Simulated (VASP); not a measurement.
ScPd3, 4 atoms in the cell. It takes space group Pm-3m (No. 221, cubic). The conventional cell has a = 3.980 Å, b = 3.980 Å, c = 3.980 Å, α = 90.00°, β = 90.00°, γ = 90.00°. Sc (site symmetry m-3m) has 12 Pd at 2.81 Å as nearest neighbours. Pd (site symmetry 4/mmm) is surrounded by 4 Sc at 2.81 Å and 8 Pd at 2.81 Å. The cell comes from a database or a generator and needn't be the stable form of this composition.

- Program: VASP 6.6.1
- Task: relaxation of cell and atoms
- Functional: PBE
- Potentials or basis: VASP PAW PBE potentials, release 64 (Sc_sv, Pd)
- Cutoff: 600 eV
- k mesh: 4 × 4 × 4
- Occupations: gaussian, width 0.1 eV
- Spin: no spin polarisation
- Dipole correction: no
- Further INCAR settings: ALGO = Normal; EDIFF = 1e-06; IBRION = 2; EDIFFG = -0.04; NSW = 60; ISIF = 3

Potentials or basis: VASP PAW PBE potentials, release 64 (Sc_sv, Pd).

Run with:

```sh
$ cat potpaw_PBE.64/Sc_sv/POTCAR potpaw_PBE.64/Pd/POTCAR > POTCAR
$ mpirun -np 1 vasp_std > vasp.out
```

Hardware: 1 thread of Intel(R) Xeon(R) Platinum 8375C CPU @ 2.90GHz (Ice Lake) (shared host).

How long does it take, and how much memory?

It took 67 s on 1 thread of Intel(R) Xeon(R) Platinum 8375C CPU @ 2.90GHz (Ice Lake) (shared host), peak memory 0.19 GiB. Counts: scf iterations 30, k points 10, ion steps 3.
